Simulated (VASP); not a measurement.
# Be3N2 (P-3m1) in VASP: notebook

Be3N2 is run at these levels: PBEsol; tasks: single point, relaxation of volume and atoms at fixed shape.

Everything below comes from runs of VASP 6.6.1. Logs are shortened: lines on timing, memory, paths and dates and some standing lists are left out, and cuts for length are marked.

## (1) The cell of the first run

The structure is trigonal, space group P-3m1 (No. 164). The conventional cell has a = 2.803 Å, b = 2.803 Å, c = 4.642 Å, α = 90.00°, β = 90.00°, γ = 120.00°. Within 2.6 Å of Be (site symmetry -3m) lie 6 N at 2.00 Å and 6 Be at 2.30 Å. Within 2.2 Å of Be (site symmetry 3m) lie 4 N at 1.68 to 1.84 Å and 3 Be at 2.13 Å. Within 2.2 Å of N (site symmetry 3m) lie 7 Be at 1.68 to 2.00 Å.

## (2) Single point, PBEsol

File INCAR:

```
SYSTEM = Be3N2
ALGO = Normal
EDIFF = 1E-7
ENCUT = 520
GGA = PS
ISIF = 2
ISMEAR = 0
LASPH = .True.
LCHARG = .False.
LREAL = .False.
LWAVE = .False.
NBANDS = 16
NELM = 60
PREC = Accurate
SIGMA = 0.01
```

File KPOINTS:

```
k-points
0
Gamma
  8 8 4
  0 0 0
```

File POSCAR:

```
Be3N2
1.0
    2.8028828760      0.0000000000      0.0000000000
   -1.4014414380      2.4273677744      0.0000000000
    0.0000000000      0.0000000000      4.6423518569
Be N
3 2
Direct
    0.0000000000      0.0000000000      0.0000000000
    0.6666666667      0.3333333333      0.6492537718
    0.3333333333      0.6666666667      0.3507462282
    0.3333333333      0.6666666667      0.7477024113
    0.6666666667      0.3333333333      0.2522975887
```

Potentials or basis: VASP PAW PBE potentials, release 64 (Be, N).

Run with:

```sh
> cat potpaw_PBE.64/Be/POTCAR potpaw_PBE.64/N/POTCAR > POTCAR
> mpirun -np 1 vasp_std > vasp.out
```

OUTCAR:

```text
SYSTEM = Be3N2
   EDIFF = 1E-7
   ENCUT = 520
   GGA = PS
   ISIF = 2
   ISMEAR = 0
   LASPH = .True.
   LREAL = .False.
   NELM = 60
   PREC = Accurate

 ion  position               nearest neighbor table
   1  0.000  0.000  0.000-   4 2.00   5 2.00   4 2.00   5 2.00   5 2.00   4 2.00   2 2.30   3 2.30
                             3 2.30   2 2.30   3 2.30   2 2.30
   2  0.667  0.333  0.649-   4 1.68   4 1.68   4 1.68   5 1.84   3 2.13   3 2.13   3 2.13   1 2.30
                             1 2.30   1 2.30
   3  0.333  0.667  0.351-   5 1.68   5 1.68   5 1.68   4 1.84   2 2.13   2 2.13   2 2.13   1 2.30
                             1 2.30   1 2.30
   4  0.333  0.667  0.748-   2 1.68   2 1.68   2 1.68   3 1.84   1 2.00   1 2.00   1 2.00
   5  0.667  0.333  0.252-   3 1.68   3 1.68   3 1.68   2 1.84   1 2.00   1 2.00   1 2.00

  LATTYP: Found a hexagonal cell.
 ALAT       =     2.8028828760
 C/A-ratio  =     1.6562775051

  Lattice vectors:

 A1 = (   2.8028828760,   0.0000000000,   0.0000000000)
 A2 = (  -1.4014414380,   2.4273677744,   0.0000000000)
 A3 = (   0.0000000000,   0.0000000000,   4.6423518569)

Analysis of symmetry for initial positions (statically):
=====================================================================
 Subroutine PRICEL returns:
 Original cell was already a primitive cell.

 Routine SETGRP: Setting up the symmetry group for a
 hexagonal supercell.

 Subroutine GETGRP returns: Found 12 space group operations
 (whereof 12 operations were pure point group operations)
 out of a pool of 24 trial point group operations.

The static configuration has the point symmetry D_3d.

Analysis of symmetry for dynamics (positions and initial velocities):
=====================================================================
 Subroutine PRICEL returns:
 Original cell was already a primitive cell.

 Routine SETGRP: Setting up the symmetry group for a
 hexagonal supercell.

 Subroutine GETGRP returns: Found 12 space group operations
 (whereof 12 operations were pure point group operations)
 out of a pool of 24 trial point group operations.

The dynamic configuration has the point symmetry D_3d.

 Subroutine INISYM returns: Found 12 space group operations
 (whereof 12 operations are pure point group operations),
 and found     1 'primitive' translations

----------------------------------------------------------------------------------------

                                     Primitive cell

  volume of cell :      31.5848

  direct lattice vectors                    reciprocal lattice vectors
     2.802882876  0.000000000  0.000000000     0.356775522  0.205984443  0.000000000
    -1.401441438  2.427367774  0.000000000     0.000000000  0.411968887  0.000000000
     0.000000000  0.000000000  4.642351857     0.000000000  0.000000000  0.215408058

  length of vectors
     2.802882876  2.802882876  4.642351857     0.411968887  0.411968887  0.215408058

  position of ions in fractional coordinates (direct lattice)
     0.000000000  0.000000000  0.000000000
     0.666666667  0.333333333  0.649253772
     0.333333333  0.666666667  0.350746228
     0.333333333  0.666666667  0.747702411
     0.666666667  0.333333333  0.252297589

  ion indices of the primitive-cell ions
   primitive index   ion index
                 1           1
                 2           2
                 3           3
                 4           4
                 5           5

----------------------------------------------------------------------------------------

 KPOINTS: k-points

Automatic generation of k-mesh.
 Grid dimensions read from file:
 generate k-points for:    8    8    4

 Generating k-lattice:

  Cartesian coordinates                     Fractional coordinates (reciprocal lattice)
     0.044596940  0.025748055  0.000000000     0.125000000  0.000000000  0.000000000
     0.000000000  0.051496111  0.000000000     0.000000000  0.125000000  0.000000000
     0.000000000  0.000000000  0.053852015     0.000000000  0.000000000  0.250000000

  Length of vectors
     0.051496111  0.051496111  0.053852015

  Shift w.r.t. Gamma in fractional coordinates (k-lattice)
     0.000000000  0.000000000  0.000000000

 Subroutine IBZKPT returns following result:
 ===========================================

 Found     35 irreducible k-points:

 Following reciprocal coordinates:
            Coordinates               Weight
  0.000000  0.000000  0.000000      1.000000
  0.125000  0.000000  0.000000      6.000000
  0.250000  0.000000  0.000000      6.000000
  0.375000  0.000000  0.000000      6.000000
  0.500000  0.000000  0.000000      3.000000
  0.125000  0.125000  0.000000      6.000000
[... 16 lines left out ...]
 -0.125000  0.500000  0.250000     12.000000
  0.250000  0.250000  0.250000     12.000000
 [... further k-points ...]
   k-points           NKPTS =     35   k-points in BZ     NKDIM =     35   number of bands    NBANDS=     16
   number of dos      NEDOS =    301   number of ions     NIONS =      5
   total plane-waves  NPLWV =  20736
   dimension x,y,z NGX =    24 NGY =   24 NGZ =   36
   dimension x,y,z NGXF=    48 NGYF=   48 NGZF=   72
   ions per type =               3   2
   NGX,Y,Z   is equivalent  to a cutoff of  14.23, 14.23, 12.89 a.u.
   NGXF,Y,Z  is equivalent  to a cutoff of  28.47, 28.47, 25.78 a.u.
 SYSTEM =  Be3N2
   PREC   = accura    normal or accurate (medium, high low for compatibility)
   ISTART =      0    job   : 0-new  1-cont  2-samecut
   ICHARG =      2    charge: 1-file 2-atom 10-const
   ISPIN  =      1    spin polarized calculation?
   LNONCOLLINEAR =      F non collinear calculations
   LSORBIT =      F    spin-orbit coupling
   LASPH  =      T    aspherical Exc in radial PAW
   ENCUT  =  520.0 eV  38.22 Ry    6.18 a.u.   5.21  5.21  8.63*2*pi/ulx,y,z
   NELM   =     60;   NELMIN=  2; NELMDL= -5     # of ELM steps
   EDIFF  = 0.1E-06   stopping-criterion for ELM
   LREAL  =      F    real-space projection
   EDIFFG = 0.1E-05   stopping-criterion for IOM
   NSW    =      0    number of steps for IOM
   IBRION =     -1    ionic relax: 0-MD 1-quasi-New 2-CG
   NFREE  =      0    steps in history (QN), initial steepest desc. (CG)
   ISIF   =      2    stress and relaxation
   ISYM   =      2    0-nonsym 1-usesym 2-fastsym
   POTIM  = 0.5000    time-step for ionic-motion
   TEBEG  =    0.0;   TEEND  =   0.0 temperature during run
   PSTRESS=    0.0 pullay stress
   NELECT =      16.0000    total number of electrons
   NUPDOWN=      -1.0000    fix difference up-down
   EMIN   =  10.00;   EMAX   =-10.00  energy-range for DOS
   EFERMI =   0.00;   METHOD = LEGACY
   ISMEAR =     0;   SIGMA  =   0.01  broadening in eV -4-tet -1-fermi 0-gaus
   EFERMI_NEDOS =   21; number of points for ismear=-14 and -15
   IALGO  =     38    algorithm
   IMIX   =      4    mixing-type and parameters
     AMIX     =   0.40;   BMIX     =  1.00
     AMIX_MAG =   1.60;   BMIX_MAG =  1.00
  volume/ion in A,a.u.               =       6.32        42.63
  Fermi-wavevector in a.u.,A,eV,Ry     =   1.305034  2.466157 23.172284  1.703115
  Thomas-Fermi vector in A             =   2.435930
   LORBIT       =      0    0 simple, 1 ext, 2 COOP (PROOUT), +10 PAW based schemes
   GGA     = PS    functional components
   LHFCALC =     F    Hartree Fock is set to
   AEXX    =    0.0000 exact exchange contribution
   IVDW    =     0    specifies the selected vdW correction
   LEPSILON=     F    determine dielectric tensor
   LRPA    =     F    only Hartree local field effects (RPA)
 non-spin polarized calculation
 Gauss-broadening in eV      SIGMA  =   0.01
  energy-cutoff  :      520.00
  volume of cell :       31.58
 maximum number of plane-waves:       863
 NGX is ok and might be reduce to    24
   NGX = 11   NGY = 11   NGZ = 17

 number of electron      16.0000000 magnetization

 Free energy of the ion-electron system (eV)
  ---------------------------------------------------
  ext. energy  EPLUGINS =         0.00000000
  ---------------------------------------------------
  free energy    TOTEN  =       -34.00625089 eV

  energy without entropy =      -34.00625089  energy(sigma->0) =      -34.00625089

 E-fermi :   7.2160     XC(G=0): -11.9494

 val. band max:        7.1186145362   @ k =   0.1250   0.0000   0.0000
 cond. band min:      11.3569797505   @ k =   0.5000   0.0000   0.5000
 fundamental gap:      4.2383652142
 Fermi energy:         7.2159990670

 k-point     1 :       0.0000    0.0000    0.0000
  band No.  band energies     occupation
      1     -10.0691      2.00000
      2      -7.4131      2.00000
      3      -1.2506      2.00000
      4       5.6645      2.00000
      5       5.6645      2.00000
      6       6.8001      2.00000
[... 8 lines left out ...]
     15      18.4503      0.00000
     16      20.5406      0.00000

 k-point     2 :       0.1250    0.0000    0.0000
  band No.  band energies     occupation
      1      -9.8373      2.00000
      2      -7.2491      2.00000
      3      -0.9977      2.00000
      4       4.3857      2.00000
      5       5.0925      2.00000
      6       5.9242      2.00000
[... 8 lines left out ...]
     15      18.7783      0.00000
     16      19.2493      0.00000

 k-point     3 :       0.2500    0.0000    0.0000
  band No.  band energies     occupation
      1      -9.1713      2.00000
      2      -6.8436      2.00000
      3      -0.2796      2.00000
      4       2.1693      2.00000
      5       4.0175      2.00000
      6       4.1086      2.00000
[... 8 lines left out ...]
     15      19.5565      0.00000
     16      19.8075      0.00000

 k-point     4 :       0.3750    0.0000    0.0000
  band No.  band energies     occupation
      1      -8.2036      2.00000
      2      -6.5328      2.00000
      3       0.3795      2.00000
      4       0.6997      2.00000
      5       2.3051      2.00000
      6       3.3673      2.00000
[... 8 lines left out ...]
     15      20.4473      0.00000
     16      21.4591      0.00000

 k-point     5 :       0.5000    0.0000    0.0000
  band No.  band energies     occupation
      1      -7.5007      2.00000
      2      -6.6430      2.00000
      3      -0.0405      2.00000
      4       0.5808      2.00000
      5       2.2091      2.00000
      6       3.1012      2.00000
[... 8 lines left out ...]
     15      20.1071      0.00000
     16      22.3050      0.00000

 k-point     6 :       0.1250    0.1250    0.0000
  band No.  band energies     occupation
      1      -9.3873      2.00000
      2      -6.9605      2.00000
      3      -0.5072      2.00000
      4       3.1133      2.00000
      5       3.5141      2.00000
      6       5.3707      2.00000
[... 8 lines left out ...]
     15      18.9601      0.00000
     16      20.2013      0.00000
[... 267 lines left out ...]
 k-point    21 :      -0.1250    0.3750    0.2500
  band No.  band energies     occupation
      1      -8.3522      2.00000
      2      -6.9444      2.00000
      3       0.4366      2.00000
      4       1.6873      2.00000
      5       2.6460      2.00000
      6       3.5417      2.00000
[... 8 lines left out ...]
     15      19.9126      0.00000
     16      21.4466      0.00000

 k-point    22 :       0.3750    0.1250    0.2500
  band No.  band energies     occupation
      1      -7.4237      2.00000
      2      -6.7282      2.00000
      3      -0.2441      2.00000
      4       0.7422      2.00000
      5       2.1331      2.00000
      6       3.7016      2.00000
[... 8 lines left out ...]
     15      20.4656      0.00000
     16      21.7839      0.00000

 k-point    23 :      -0.1250    0.5000    0.2500
  band No.  band energies     occupation
      1      -7.4837      2.00000
      2      -6.6391      2.00000
      3      -0.4643      2.00000
      4       0.8079      2.00000
      5       2.4203      2.00000
      6       3.2961      2.00000
[... 8 lines left out ...]
     15      20.7403      0.00000
     16      21.6183      0.00000

 k-point    24 :       0.2500    0.2500    0.2500
  band No.  band energies     occupation
      1      -7.5216      2.00000
      2      -6.6263      2.00000
      3       0.3345      2.00000
      4       0.5982      2.00000
      5       2.1802      2.00000
      6       2.7772      2.00000
[... 8 lines left out ...]
     15      20.3059      0.00000
     16      21.7574      0.00000

 [... further k-points ...]
[... 5 lines left out ...]
  --------------------------------------------------------------------------------------
  -------------------------------------------------------------------------------------
  Total        0.2239987      0.2239987     -0.0423173     -0.0000000     -0.0000000     -0.0000000
  in kB       11.3625961     11.3625961     -2.1465929     -0.0000000     -0.0000000     -0.0000000
  external PRESSURE =       6.8595331 kB  Pullay stress =       0.0000000 kB

 VOLUME and BASIS-vectors are now :
 -----------------------------------------------------------------------------
  energy-cutoff  :      520.00
  volume of cell :       31.58
      direct lattice vectors                 reciprocal lattice vectors
     2.802882876  0.000000000  0.000000000     0.356775522  0.205984443  0.000000000
    -1.401441438  2.427367774  0.000000000     0.000000000  0.411968887  0.000000000
     0.000000000  0.000000000  4.642351857     0.000000000  0.000000000  0.215408058

 POSITION                                       TOTAL-FORCE (eV/Angst)
 -----------------------------------------------------------------------------------
      0.00000      0.00000      0.00000         0.000000      0.000000      0.000000
      1.40144      0.80912      3.01406        -0.000000      0.000000     -0.003713
     -0.00000      1.61825      1.62829         0.000000     -0.000000      0.003713
     -0.00000      1.61825      3.47110        -0.000000      0.000000      0.015511
      1.40144      0.80912      1.17125         0.000000      0.000000     -0.015511
 -----------------------------------------------------------------------------------
    total drift:                                0.000000     -0.000000      0.000000

  FREE ENERGIE OF THE ION-ELECTRON SYSTEM (eV)
  ---------------------------------------------------
  free  energy   TOTEN  =       -34.0062508935 eV

  energy  without entropy=      -34.0062508935  energy(sigma->0) =      -34.00625089
```

It took 7.7 s on 1 thread of Intel Xeon 6975P-C (Granite Rapids), shared host; peak memory 0.15 GiB.

What came out:

* Free energy: -34.0063 eV
* Pressure: 0.7 GPa
* Largest force: 0.016 eV/Å
* Band gap on the k mesh: 4.24 eV, indirect (least direct gap 6.01 eV)

Forces on the atoms (eV/Å):
```
Be   0.000  0.000  0.000
Be   0.000  0.000 -0.004
Be   0.000  0.000  0.004
N    0.000  0.000  0.016
N    0.000  0.000 -0.016
```

Levels at points of the mesh, in eV from the valence-band top:
```
           k point  band 6  band 7  band 8  band 9  band 10  band 11
(0.00, 0.00, 0.00)   -0.32   -0.32   -0.02    6.54     7.25     8.39
(0.50, 0.00, 0.00)   -4.02   -2.64   -1.54    5.80     7.53     8.16
(0.00, 0.00, 0.50)   -1.22   -0.53   -0.53    6.73     7.99     7.99
(0.50, 0.00, 0.50)   -2.76   -2.45   -2.38    4.24     7.07     7.81
```

Caveat: the PAW data sets were made with another functional, which shifts forces and pressure a little.

## (3) Relaxation of volume and atoms at fixed shape, PBEsol

This run uses another cell than the first one, of 6.42 Å³/atom, 1.016 times its volume.

File INCAR:

```
PREC = Accurate ; ENCUT = 600
EDIFF = 1E-7 ; ISMEAR = 0
SIGMA = 0.01 ; LREAL = F
LASPH = T ; NELM = 100
ALGO = Normal ; ISIF = 8
LWAVE = F ; LCHARG = F
GGA = PS ; IBRION = 2
NSW = 80 ; EDIFFG = -0.01
```

File KPOINTS:

```
regular mesh
0
Gamma
  8 8 4
```

File POSCAR:

```
Be3N2
1.0
    2.8177780000      0.0000000000      0.0000000000
   -1.4088890000      2.4402670000      0.0000000000
    0.0000000000      0.0000000000      4.6670220000
Be N
3 2
Direct
    0.0000000000      0.0000000000      0.0000000000
    0.6666666667      0.3333333333      0.6496330000
    0.3333333333      0.6666666667      0.3503670000
    0.3333333333      0.6666666667      0.7470580000
    0.6666666667      0.3333333333      0.2529420000
```

Potentials or basis: VASP PAW PBE potentials, release 64 (Be, N).

Run with:

```sh
> cat potpaw_PBE.64/Be/POTCAR potpaw_PBE.64/N/POTCAR > POTCAR
> mpirun -np 1 vasp_std > vasp.out
```

Run time: 19 s. Hardware: 1 thread of Intel Xeon 6975P-C (Granite Rapids), shared host; peak memory 0.16 GiB.

The run converged. Its results:

```yaml
Free_energy: -34.0109 eV
Relaxed_volume: 6.33 Å³/atom
Relaxed_cell: a = 2.805 Å, b = 2.805 Å, c = 4.646 Å, α = 90.00°, β = 90.00°, γ = 120.00°
Space_group_after_relaxing_to_0.05_Å: P-3m1 (No. 164)
Energy_gained_by_relaxing: 0.9 meV/atom
Ionic_steps: 5
Pressure_after_relaxing: 0.0 GPa
Band_gap_on_the_k_mesh: 4.23 eV, indirect (least direct gap 6.00 eV)
```

Stress tensor (GPa, compression positive):
```
 0.41  0.00  0.00
 0.00  0.41  0.00
 0.00  0.00 -0.81
```

Step by step:
| step | energy change (eV) | largest force (eV/Å) | pressure (GPa) | volume (Å³) |
| --- | --- | --- | --- | --- |
| 1 | 0.0000 | 0.0407 | -2.99 | 32.09 |
| 2 | -0.0039 | 0.0523 | 0.90 | 31.54 |
| 3 | -0.0042 | 0.0497 | 0.07 | 31.65 |
| 4 | -0.0043 | 0.0143 | -0.01 | 31.65 |
| 5 | -0.0043 | 0.0008 | 0.01 | 31.65 |

Final structure:
```cif
data_structure
_symmetry_space_group_name_H-M 'P 1'
_symmetry_Int_Tables_number 1
_cell_length_a 2.8048
_cell_length_b 2.8048
_cell_length_c 4.6456
_cell_angle_alpha 90.000
_cell_angle_beta 90.000
_cell_angle_gamma 120.000
_cell_volume 31.65
loop_
_atom_site_label
_atom_site_type_symbol
_atom_site_fract_x
_atom_site_fract_y
_atom_site_fract_z
_atom_site_occupancy
Be1 Be 0.00000 0.00000 0.00000 1
Be2 Be 0.66667 0.33333 0.64928 1
Be3 Be 0.33333 0.66667 0.35072 1
N1 N 0.33333 0.66667 0.74779 1
N2 N 0.66667 0.33333 0.25221 1
```

Levels at points of the mesh, in eV from the valence-band top:
```tsv
k point	band 5	band 6	band 7	band 8	band 9	band 10	band 11	band 12
(0.00, 0.00, 0.00)	-1.45	-0.32	-0.32	-0.02	6.51	7.23	8.39	8.39
(0.50, 0.00, 0.00)	-4.90	-4.01	-2.64	-1.53	5.80	7.51	8.14	8.79
(0.00, 0.00, 0.50)	-1.22	-1.22	-0.53	-0.53	6.71	7.98	7.98	9.06
(0.50, 0.00, 0.50)	-3.18	-2.75	-2.44	-2.37	4.23	7.06	7.79	8.97
```

Caveat: the PAW data sets were made with another functional, which shifts forces and pressure a little. A k mesh can miss the band edges.
